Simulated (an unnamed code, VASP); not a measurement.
# SnO (Romarchite) in two plane-wave programs

Aim: how closely do two programs agree when they are given the same cell, functional and k mesh? The cell is taken from a series of runs on this material, whose earlier steps may have relaxed, scaled, displaced or heated it; both programs get it as it stands.

Method: plane waves, with VASP 6.6.1 beside it; PBE with D3(BJ), in the unnamed code.

**1. Starting point**

It takes space group P4/nmm (No. 129, tetragonal). The conventional cell has a = 3.799 Å, b = 3.799 Å, c = 4.841 Å, α = 90.00°, β = 90.00°, γ = 90.00°. Nearest to Sn lie 4 O at 2.23 Å. Nearest to O lie 4 Sn at 2.23 Å. Farther neighbours and most contacts between anions are not listed.

**2. VASP: relaxation of cell and atoms, PBE with D3(BJ)**

The relaxed volume is the usual yardstick between codes: in a stiff, nearly cubic crystal its relative difference is about their pressure difference at one cell divided by the bulk modulus.

Lines of VASP's logs that name or quote its potential files are left out.

Input file INCAR:

```
SYSTEM = SnO
PREC = Accurate
ENCUT = 600
EDIFF = 1E-07
NELM = 120
ISMEAR = -1
SIGMA = 0.02
LREAL = .FALSE.
ALGO = Normal
GGA = PE
IVDW = 12
NBANDS = 26
LORBIT = 11
LWAVE = .FALSE.
LCHARG = .FALSE.
ISIF = 3
IBRION = 2
NSW = 80
EDIFFG = -0.005
LASPH = .TRUE.
GGA_COMPAT = .FALSE.
NELMIN = 4
```

Input file POSCAR:

```
SnO
1.0
    3.7986000000      0.0000000000      0.0000000000
    0.0000000000      3.7986000000      0.0000000000
    0.0000000000      0.0000000000      4.8408000000
Sn O
2 2
Direct
    0.5000000000      0.0000000000      0.2425099157
    0.0000000000      0.5000000000      0.7574900843
    0.0000000000      0.0000000000      0.0000000000
    0.5000000000      0.5000000000      0.0000000000
```

Input file KPOINTS:

```
Automatic mesh
0
Gamma
6 6 4
0 0 0
```

PAW data sets: Sn_d and O (PBE family, release 64).

Started as:

```sh
mpirun -np 1 vasp_std
```

Numbers of over 12 decimals in the logs are rounded to 6 here.

The program printed:

```text
[banner, memory and clock lines left out]
running    1 mpi-ranks, on    1 nodes
 distrk:  each k-point on    1 cores,    1 groups
 distr:  one band on    1 cores,    1 groups

 POSCAR found type information on POSCAR SnO
 POSCAR found :  2 types and       4 ions
 LDA part: xc-table for (Slater+PW92), standard interpolation
 POSCAR, INCAR and KPOINTS ok, starting setup
 FFT: planning ... GRIDC
 FFT: planning ... GRID_SOFT
 FFT: planning ... GRID
 WAVECAR not read
 entering main loop
       N       E                     dE             d eps       ncg     rms          rms(c)
DAV:   1     0.427435354085E+03    0.42744E+03   -0.22074E+04  1568   0.259E+03
DAV:   2     0.385816034497E+02   -0.38885E+03   -0.37861E+03  1632   0.579E+02
DAV:   3    -0.233500752050E+02   -0.61932E+02   -0.60863E+02  1820   0.195E+02
DAV:   4    -0.263303673480E+02   -0.29803E+01   -0.29554E+01  1800   0.450E+01
DAV:   5    -0.263981399542E+02   -0.67773E-01   -0.67682E-01  1916   0.732E+00    0.117E+01
DAV:   6    -0.227083444249E+02    0.36898E+01   -0.18591E+01  2544   0.486E+01    0.492E+00
DAV:   7    -0.227020759640E+02    0.62685E-02   -0.21566E+00  1830   0.930E+00    0.252E+00
DAV:   8    -0.226936282898E+02    0.84477E-02   -0.36318E-01  2170   0.431E+00    0.871E-01
DAV:   9    -0.226818801572E+02    0.11748E-01   -0.77160E-02  2434   0.289E+00    0.253E-01
DAV:  10    -0.226835878193E+02   -0.17077E-02   -0.12913E-02  2290   0.107E+00    0.205E-01
DAV:  11    -0.226827424689E+02    0.84535E-03   -0.36279E-03  2382   0.582E-01    0.286E-02
DAV:  12    -0.226828174465E+02   -0.74978E-04   -0.70667E-04  1658   0.152E-01    0.453E-02
DAV:  13    -0.226828027993E+02    0.14647E-04   -0.60159E-05  2184   0.836E-02    0.125E-02
DAV:  14    -0.226828015467E+02    0.12526E-05   -0.10831E-05  1988   0.201E-02    0.442E-03
DAV:  15    -0.226828015899E+02   -0.43196E-07   -0.98111E-07  1828   0.791E-03
   1 F= -.23625001E+02 E0= -.23624632E+02  d E =-.236250E+02
[... from here on, the cycles between the ionic steps are left out ...]
   2 F= -.23628491E+02 E0= -.23628193E+02  d E =-.348943E-02
   3 F= -.23629225E+02 E0= -.23628912E+02  d E =-.422333E-02
   5 F= -.23632087E+02 E0= -.23631801E+02  d E =-.286253E-02
   6 F= -.23632480E+02 E0= -.23632167E+02  d E =-.393130E-03
   7 F= -.23633162E+02 E0= -.23632805E+02  d E =-.107482E-02
   8 F= -.23633201E+02 E0= -.23632795E+02  d E =-.111406E-02
   9 F= -.23633412E+02 E0= -.23633014E+02  d E =-.132523E-02
  10 F= -.23633631E+02 E0= -.23633221E+02  d E =-.218468E-03
  11 F= -.23633642E+02 E0= -.23633232E+02  d E =-.229953E-03
  12 F= -.23633643E+02 E0= -.23633232E+02  d E =-.230031E-03
  13 F= -.23633665E+02 E0= -.23633256E+02  d E =-.223671E-04
 trial-energy change:   -0.000022  1 .order   -0.000023   -0.000027   -0.000018
 step:   1.6184(harm=  1.6184)  dis= 0.00153  next Energy=   -23.633683 (dE=-0.405E-04)
 bond charge predicted
       N       E                     dE             d eps       ncg     rms          rms(c)
DAV:   1    -0.226839068111E+02    0.41112E-03   -0.15640E-02  2272   0.109E+00    0.893E-02
DAV:   2    -0.226837606789E+02    0.14613E-03   -0.51175E-04  2132   0.266E-01    0.381E-02
DAV:   3    -0.226837217100E+02    0.38969E-04   -0.75398E-05  1988   0.163E-01    0.160E-02
DAV:   4    -0.226837175750E+02    0.41349E-05   -0.24408E-05  2298   0.599E-02    0.406E-03
DAV:   5    -0.226837186584E+02   -0.10834E-05   -0.38186E-06  2064   0.243E-02    0.133E-03
DAV:   6    -0.226837187080E+02   -0.49555E-07   -0.14660E-07   900   0.598E-03
  14 F= -.23633684E+02 E0= -.23633283E+02  d E =-.410299E-04
 curvature:  -1.05 expect dE=-0.160E-05 dE for cont linesearch -0.211E-08
 trial: gam=-0.00381 g(F)=  0.559E-06 g(S)=  0.972E-06 ort = 0.361E-06 (trialstep = 0.756E+00)
 search vector abs. value=  0.153E-05
 reached required accuracy - stopping structural energy minimisation
```

Hardware: 1 MPI rank of Intel Xeon Platinum 8488C (Sapphire Rapids), shared host.

OUTCAR, selected parts (step 2):

```text
ion  position               nearest neighbor table
   1  0.500  0.000  0.243-   3 2.23   4 2.23   4 2.23   3 2.23   2 3.57   2 3.57   2 3.57   2 3.57
                             2 3.66   2 3.66   2 3.66   2 3.66
   2  0.000  0.500  0.757-   3 2.23   4 2.23   3 2.23   4 2.23   1 3.57   1 3.57   1 3.57   1 3.57
                             1 3.66   1 3.66   1 3.66   1 3.66
   3  0.000  0.000  0.000-   1 2.23   2 2.23   2 2.23   1 2.23
   4  0.500  0.500  0.000-   1 2.23   2 2.23   1 2.23   2 2.23

  LATTYP: Found a simple tetragonal cell.
 ALAT       =     3.7986000000
 C/A-ratio  =     1.2743642395

 Subroutine GETGRP returns: Found 16 space group operations
 (whereof  8 operations were pure point group operations)

The static configuration has the point symmetry D_2d.
 The point group associated with its full space group is D_4h.

 Found     30 irreducible k-points:

   k-points           NKPTS =     30   k-points in BZ     NKDIM =     30   number of bands    NBANDS=     26

   dimension x,y,z NGX =    30 NGY =   30 NGZ =   40
   dimension x,y,z NGXF=    60 NGYF=   60 NGZF=   80

   ENCUT  =  600.0 eV  44.10 Ry    6.64 a.u.   7.59  7.59  9.67*2*pi/ulx,y,z

   NELECT =      40.0000    total number of electrons

 k-points in reciprocal lattice and weights: Automatic mesh
   0.00000000  0.00000000  0.00000000       0.007
   0.16666667  0.00000000  0.00000000       0.028
   0.33333333  0.00000000  0.00000000       0.028
   0.50000000  0.00000000  0.00000000       0.014
   0.16666667  0.16666667  0.00000000       0.028
   0.33333333  0.16666667  0.00000000       0.056
   0.50000000  0.16666667  0.00000000       0.028
   0.33333333  0.33333333  0.00000000       0.028
   0.50000000  0.33333333  0.00000000       0.028
[...]
0.50000000  0.33333333  0.50000000       0.028
   0.50000000  0.50000000  0.50000000       0.007

 Edisp (eV)   -0.94935

 average (electrostatic) potential at core
       1 -99.8905       2 -99.8905       3 -68.7015       4 -68.7015

 E-fermi :   7.1590

 k-point     1 :       0.0000    0.0000    0.0000
  band No.  band energies     occupation
    ...
     15       1.1226      2.00000
     16       1.1226      2.00000
     17       3.8636      2.00000
     18       4.1852      2.00000
     19       4.1852      2.00000
     20       7.2303      0.05498
     21       9.4440      0.00000
     22      11.6734      0.00000
     23      11.6734      0.00000
     24      12.0307      0.00000
    ...

 k-point     2 :       0.1667    0.0000    0.0000
  band No.  band energies     occupation
    ...
     16       1.3020      2.00000
     17       3.4970      2.00000
     18       3.9450      2.00000
     19       3.9535      2.00000
     20       7.1295      1.62760
     21      10.1734      0.00000
     22      10.3088      0.00000
     23      11.8503      0.00000
     24      12.5730      0.00000
     25      12.5819      0.00000
    ...

 k-point     3 :       0.3333    0.0000    0.0000
  band No.  band energies     occupation
    ...
     16       1.8062      2.00000
     17       2.9944      2.00000
     18       3.3217      2.00000
     19       3.7237      2.00000
     20       5.9867      2.00000
     21      10.0548      0.00000
     22      10.9554      0.00000
     23      12.3446      0.00000
     24      12.4737      0.00000
     25      13.3222      0.00000
    ...

 Edisp (eV)   -0.94996

  Total      -0.00497    -0.00497     0.00558     0.00000     0.00000     0.00000
  in kB      -0.11496    -0.11496     0.12891     0.00000     0.00000     0.00000
  external pressure =       -0.03 kB  Pullay stress =        0.00 kB

  energy-cutoff  :      600.00
  volume of cell :       69.32
      direct lattice vectors                 reciprocal lattice vectors
     3.829296478  0.000000000  0.000000000     0.261144575  0.000000000  0.000000000
     0.000000000  3.829296478  0.000000000     0.000000000  0.261144575 -0.000000000
     0.000000000  0.000000000  4.727133628     0.000000000 -0.000000000  0.211544686

 POSITION                                       TOTAL-FORCE (eV/Angst)
 -----------------------------------------------------------------------------------
      1.91465      0.00000      1.16645        -0.000000     -0.000000     -0.002407
      0.00000      1.91465      3.56068         0.000000      0.000000      0.002407
      0.00000      0.00000      0.00000         0.000000     -0.000000      0.000000
      1.91465      1.91465      0.00000         0.000000     -0.000000      0.000000
 -----------------------------------------------------------------------------------
    total drift:                                0.000000      0.000000     -0.000000

  FREE ENERGIE OF THE ION-ELECTRON SYSTEM (eV)
  ---------------------------------------------------
  free  energy   TOTEN  =       -23.6336835427 eV

  energy  without entropy=      -23.6328818521  energy(sigma->0) =      -23.63328270

 reached required accuracy - stopping structural energy minimisation

 total charge
# of ion       s       p       d       tot
------------------------------------------
    1        1.250   0.787  10.071  12.108
    2        1.250   0.787  10.071  12.108
    3        1.574   3.427   0.000   5.001
    4        1.574   3.427   0.000   5.001
--------------------------------------------------
tot          5.648   8.428  20.142  34.218

[... 3 further parts left out ...]
```

The k-mesh is coarse for a metal. The run keeps the 16 symmetry operations of its start, so it cannot find a distortion of lower symmetry.

**3. The unnamed code: relaxation of cell and atoms, PBE with D3(BJ)**

The unnamed code runs on its PAW soft_1 files.

The same cell, functional, mesh and smearing now go to the unnamed code, which takes its cutoff from its data sets.

Input file input.yaml:

```yaml
crystal:
  lattice:
    - [3.7986, 0.0, 0.0]
    - [0.0, 3.7986, 0.0]
    - [0.0, 0.0, 4.8408]
  atoms:
    - { symbol: Sn, position: [0.5, 0.0, 0.2425099807] }
    - { symbol: Sn, position: [0.0, 0.5, 0.7574900193] }
    - { symbol: O, position: [0.0, 0.0, 0.0] }
    - { symbol: O, position: [0.5, 0.5, 0.0] }
kpoints:
  mp_grid: { grid: [6, 6, 4] }
hamiltonian:
  xc: pbe
  dispersion: d3bj
  pseudopotentials: { kind: paw, paw: { folder: soft_1 } }
scf:
  occupations: { method: fermi_dirac, width: 0.02 }
relax:
  f_tol: 0.01
  max_steps: 60
  cell: {}
```

Started as:

```sh
dft run input.yaml --threads 3 --pin off --max-ram 92160MiB --backend cuda --events-out ev --progress --plain --runs-dir out --devices 1 --max-vram 13GiB
```

The program printed:

```text
GPUs: using 1 of 1 available (devices: 1).
Engine: dft, x86_64-unknown-linux-gnu
Pseudopotentials: kind: paw
Pseudopotential: Sn, paw, valence charge 14, recommended cutoff 420 eV (normal), soft_1/Sn.paw
Pseudopotential: O, paw, valence charge 6, recommended cutoff 420 eV (normal), soft_1/O.paw
Functional definition: PBE
  parameter kappa = 0.804
  parameter beta = 0.066725
  exchange = pbe_x(kappa = kappa, mu = beta*pi^2/3)
  correlation = pbe_c(beta = beta)
device memory: the entry about to start is reckoned to put 0.9 GiB on a device that reports 53.3 GiB free (of which the cap on the GPU budget leaves the run 13.0 GiB)
GPU FFT provider: cuFFT
GPU libraries: cuBLAS 13.8.2, cuFFT 12.4.0, cuSOLVER 12.3.4
Crystal: 4 atoms, lattice volume = 69.850 Å³
Basis set: ecut = 420 eV, 1361 PW (Γ), exchange–correlation on 54×54×72 points (8 copies of the dense FFT grid, shifted against one another)
Bands: 24, of which v1, the nominal top of the filled ones, is band 20 counted from 1 (19 counted from 0)
Symmetry: 16 space group operations
Space group: P4/nmm (ITA 129), of the structure as read, at distance tolerance 4.1e-5 Å
k-points: 30 of 144
Non-local potential: Sn, projectors of the file, l = 0: 2, l = 1: 2, l = 2: 2, l = 3: 1
Non-local potential: O, projectors of the file, l = 0: 2, l = 1: 2, l = 2: 1
PAW form: soft (Blöchl's): semilocal exchange-correlation on the pseudo side does not see the compensation charge
PAW one-centre angular grid: Sn, 590 points (default); XC on 64 Gauss nodes
PAW one-centre angular grid: O, 110 points (default); XC on 64 Gauss nodes
Initial density: superposition of atomic densities (chi_scale 0.1, normalization cell, long waves kept (reshape's long-wave potential 0.17 eV rms))
Initial wavefunctions: pseudopotential atomic-orbital guess
GPU buffer pool allocated for 26244 grid points (all kernels)
GPU transforms: local potential and band sums: pruned to the plane-wave sphere, on 25×25×36
Functional: x = pbe(κ = 0.804, μ = 0.219515), c = pbe(β = 0.066725)
SCF iter   1: F=—  HF=-13185.001200 eV  |F-HF|=—  |Δ(HF+E_count)|=         —  Δρ=4.81e-2  dr2=2.15e0  ethr=3.10e-3  ⟨swp⟩=6.2  Hψ=3586  notcnv=0
preconditioner: auto → Resta (q_TF=auto, 2.486 Å⁻¹)  ε∞=3.3  [insulator: Δε(μ)=0.283 eV  Ē_g=18.387 eV  σ=0.020 eV  W_gap=0.75  n_scr=18 (ndim 8)  ℏωp=28.1 eV  f_vac=0.000  D(μ)=0.52/eV (n_scr^D=0)  ε∞_Penn≈3.3]
SCF iter   2: F=—  HF=-13184.533787 eV  |F-HF|=—  |Δ(HF+E_count)|=   4.67e-1  Δρ=2.15e-2  dr2=4.39e-1  ethr=3.10e-3  ⟨swp⟩=3.2  Hψ=1650  notcnv=0
SCF iter   3: F=—  HF=-13184.467963 eV  |F-HF|=—  |Δ(HF+E_count)|=   6.58e-2  Δρ=6.45e-3  dr2=2.44e-2  ethr=1.10e-3  ⟨swp⟩=3.0  Hψ=1707  notcnv=0
SCF iter   4: F=—  HF=-13184.472831 eV  |F-HF|=—  |Δ(HF+E_count)|=   4.87e-3  Δρ=1.73e-3  dr2=2.44e-3  ethr=6.09e-5  ⟨swp⟩=3.0  Hψ=1427  notcnv=0
SCF iter   5: F=—  HF=-13184.473370 eV  |F-HF|=—  |Δ(HF+E_count)|=   5.39e-4  Δρ=5.01e-4  dr2=1.87e-4  ethr=6.09e-6  ⟨swp⟩=2.0  Hψ=1106  notcnv=0
SCF iter   6: F=—  HF=-13184.473521 eV  |F-HF|=—  |Δ(HF+E_count)|=   1.51e-4  Δρ=1.05e-4  dr2=9.99e-6  ethr=4.68e-7  ⟨swp⟩=2.4  Hψ=1224  notcnv=0
SCF iter   7: F=—  HF=-13184.473681 eV  |F-HF|=—  |Δ(HF+E_count)|=   1.60e-4  Δρ=3.16e-5  dr2=6.74e-7  ethr=2.50e-8  ⟨swp⟩=2.0  Hψ=984  notcnv=0
SCF iter   8: F=-13184.473681 eV  HF=-13184.473681 eV  |F-HF|=1.67e-8  |Δ(HF+E_count)|=   4.46e-7  Δρ=8.51e-6  dr2=5.71e-8  ethr=2.50e-10  ⟨swp⟩=5.4  Hψ=2905  notcnv=0
SCF 1 converged in 8 iterations: F = -13184.473681 eV  dr2 = 5.71e-8
  greatest PAW one-centre occupation: 0.993 electrons in one spin orbital (limit 2), on the Sn atom at site 1 (counted from 0), in its partial waves of l = 2
relax step   1: F+E_penalty+E_count = -13184.47368124 eV  Δ(F+E_penalty+E_count) = +0.000e0 eV  max|allowed force component| = 2.813e-2 eV/Å  Δτ_max = 0.0000 Å  P = +0.729 GPa  Ω = 69.850 Å³  (8 SCF iters, dr2 threshold 1.00e-7 eV, accepted)
[...]
relax step   3: F+E_penalty+E_count = -13184.48011168 eV  Δ(F+E_penalty+E_count) = -6.300e-4 eV  max|allowed force component| = 5.924e-2 eV/Å  Δτ_max = 0.0126 Å  P = -0.233 GPa  Ω = 69.782 Å³  energy of the carried Pulay correction = +8.807e-5 eV  (5 SCF iters, dr2 threshold 3.19e-7 eV, accepted)
[...]
relax step   4: F+E_penalty+E_count = -13184.48023316 eV  Δ(F+E_penalty+E_count) = -1.215e-4 eV  max|allowed force component| = 2.709e-4 eV/Å  Δτ_max = 0.0049 Å  P = -0.016 GPa  Ω = 69.863 Å³  energy of the carried Pulay correction = -1.760e-5 eV  (5 SCF iters, dr2 threshold 2.19e-7 eV, accepted)
[...]
relax step   5: F+E_penalty+E_count = -13184.48068921 eV  Δ(F+E_penalty+E_count) = -4.561e-4 eV  max|allowed force component| = 3.135e-4 eV/Å  Δτ_max = 0.0000 Å  P = -0.010 GPa  Ω = 69.863 Å³  stress off target by 4.63e-2 GPa  SCF on the basis re-selected at this cell (its energy is not comparable with the rows above)  (6 SCF iters)
basis re-selected at this cell: Δ(F+E_penalty+E_count) = -4.561e-4 eV, ΔP = +0.006 GPa vs the last step (what re-selecting the basis moved, of the pressure what is left beyond the Pulay correction that the steps carried, after the strain that the cell walked since its last selection, with what the two solves' SCF thresholds leave and, on support functions, any second-order correction that the steps lacked; it is no measure of the basis error at this ecutwfc). The dense FFT grid was sized anew with the basis: this SCF ran on 27×27×32 points, the steps before it on 27×27×36, so part of this shift can come from that change (see relax.cell in the input reference). [rest of the remark cut]
SCF converged after 6 iterations
Free energy (F): -13184.480689 eV
Harris-Foulkes:  -13184.480689 eV  (|F-HF|=1.27e-11)
Internal energy: -13184.480013 eV  (E = F + TS)
E sigma→0 (E₀):  -13184.480351 eV
Entropy (-TS):   -0.000676 eV (-0.169 meV/atom)
Fermi energy:    9.969389 eV
--- Per-component energies (eV) ---
  E_band       = -180.649159
  E_kinetic    = 672.062833
  E_local      = -2915.815380  (includes V_loc(G=0)·N_el)
  E_nonlocal   = 395.031301
  E_hartree    = 1371.717272
  E_xc         = -394.707230
  E_vxc        = -342.811463  (∫ρ·V_xc dr)
  E_paw        = -9063.764612  (= ΣΔE_a)
  E_vpaw       = -732.553225  (= ΣTr[D̂ρ^β])
  E_aug_tail   = 0.002081  (compensation charges beyond the density's cutoff)
  E_ewald      = -3248.063840
  E_disp       = -0.942436  (pairwise vdW)
  E_smearing   = -0.000676  (= −TS)
  E_closure    = -0.000000  (closes the sum)
  Σ components = -13184.480689   (vs F -13184.480689, Δ=0.00e0)
--- Forces (eV/Å), atoms counted from 1 ---
  atom   1  Sn     0.00000000     0.00000000     0.00031349
  atom   2  Sn     0.00000000     0.00000000    -0.00031349
  atom   3  O      0.00000000     0.00000000     0.00000000
  atom   4  O      0.00000000     0.00000000    -0.00000000
  max |Σ_I F_I| component: 0.00e0 eV/Å
--- Stress (GPa, compression-positive) ---
        0.008680       0.000000       0.000000
        0.000000       0.008680       0.000000
        0.000000       0.000000      -0.046329
  P = ⅓ Tr σ = -0.0097 GPa (-0.097 kbar)
--- Band table (eV; the first three rows and the last of 30) ---
  k-point 0: bands = [... 16 lower, 6.6449, 6.9534, 6.9534, 10.0101, 12.2091, 14.5075, 14.5075, 14.7157]
  k-point 1: bands = [... 16 lower, 6.6026, 6.9452, 6.9452, 9.4508, 11.7475, 13.4101, 13.4101, 14.3387]
  k-point 2: bands = [... 16 lower, 6.9352, 6.9352, 7.0008, 7.8796, 11.7910, 12.8087, 12.8087, 13.5693]
  k-point 29: bands = [... 16 lower, 7.2319, 7.2319, 7.6006, 7.6006, 12.3059, 12.3059, 14.2296, 14.2296]
--- Relaxed structure (4 steps of the walk, 4 accepted, 1 SCFs on fresh bases) ---
  F+E_penalty+E_count = -13184.48068921 eV   max|allowed force component| = 3.135e-4 eV/Å   (the final SCF, on the basis selected at the relaxed cell)
  cell:  # Å, volume = 69.8633 Å³
    - [3.831108, 0.0, 0.0]
    - [0.0, 3.831108, 0.0]
    - [0.0, 0.0, 4.759925]
  atoms:
    - { symbol: Sn, position: [0.5, 0, 0.243996] }
    - { symbol: Sn, position: [0, 0.5, 0.756004] }
    - { symbol: O, position: [0, 0, 0.0] }
    - { symbol: O, position: [0.5, 0.5, 0.0] }
```

It took 11 s on 1 × NVIDIA H100 80GB HBM3 (shared by up to 6 runs) with 3 threads of AMD EPYC 7R13 (Zen 3), shared host; peak memory 0.97 GiB.

Reading the cycles: dr2 is the Hartree energy of the density residual (eV), the measure of convergence; HF is the Harris–Foulkes estimate of the energy, which meets the free energy F at convergence.

**4. Differences**

Known differences besides the potentials themselves: the cutoff is 420 eV in the unnamed code and 600 eV in VASP; the unnamed code adds a Pulay correction to the stress that steers its cell, VASP none. Total energies have different zeros and are not compared.

Both answers:

```csv
quantity,unnamed code,VASP,difference
volume (Å³),69.86,69.32,+0.79 %
"edge a after relaxation, in the typed setting (Å)",3.831,3.829,+0.05 %
"edge c after relaxation, in the typed setting (Å)",4.760,4.727,+0.69 %
```

**5. Summary of results**

```yaml
difference_in_volume_relaxation_of_cell_and_atoms_pbe_with_d3_bj: 0.79 %
```

What this shows: The difference in volume is 0.79 % (relaxation of cell and atoms, PBE with D3(BJ)), within the 1.2 % picked in this series as the mark of a large difference, as far as the stopping tolerances let one tell. How closely two codes agree says nothing of how well the functional describes the real material.

[Lines on the potential files, build, host, timing and source positions are cut from VASP's logs without a mark.]

[Logs are printed without paths, hosts, clocks, repeated set-up lines and the standing remarks that a program may print on its own settings, such as how far it seeks lower states.]

[Hosts, paths, dates, database ids (printed as entryN), source tags and the programs' standing remarks are cut or masked in the printed files.]

[VASP runs that did not converge can be left out without a line of their own.]
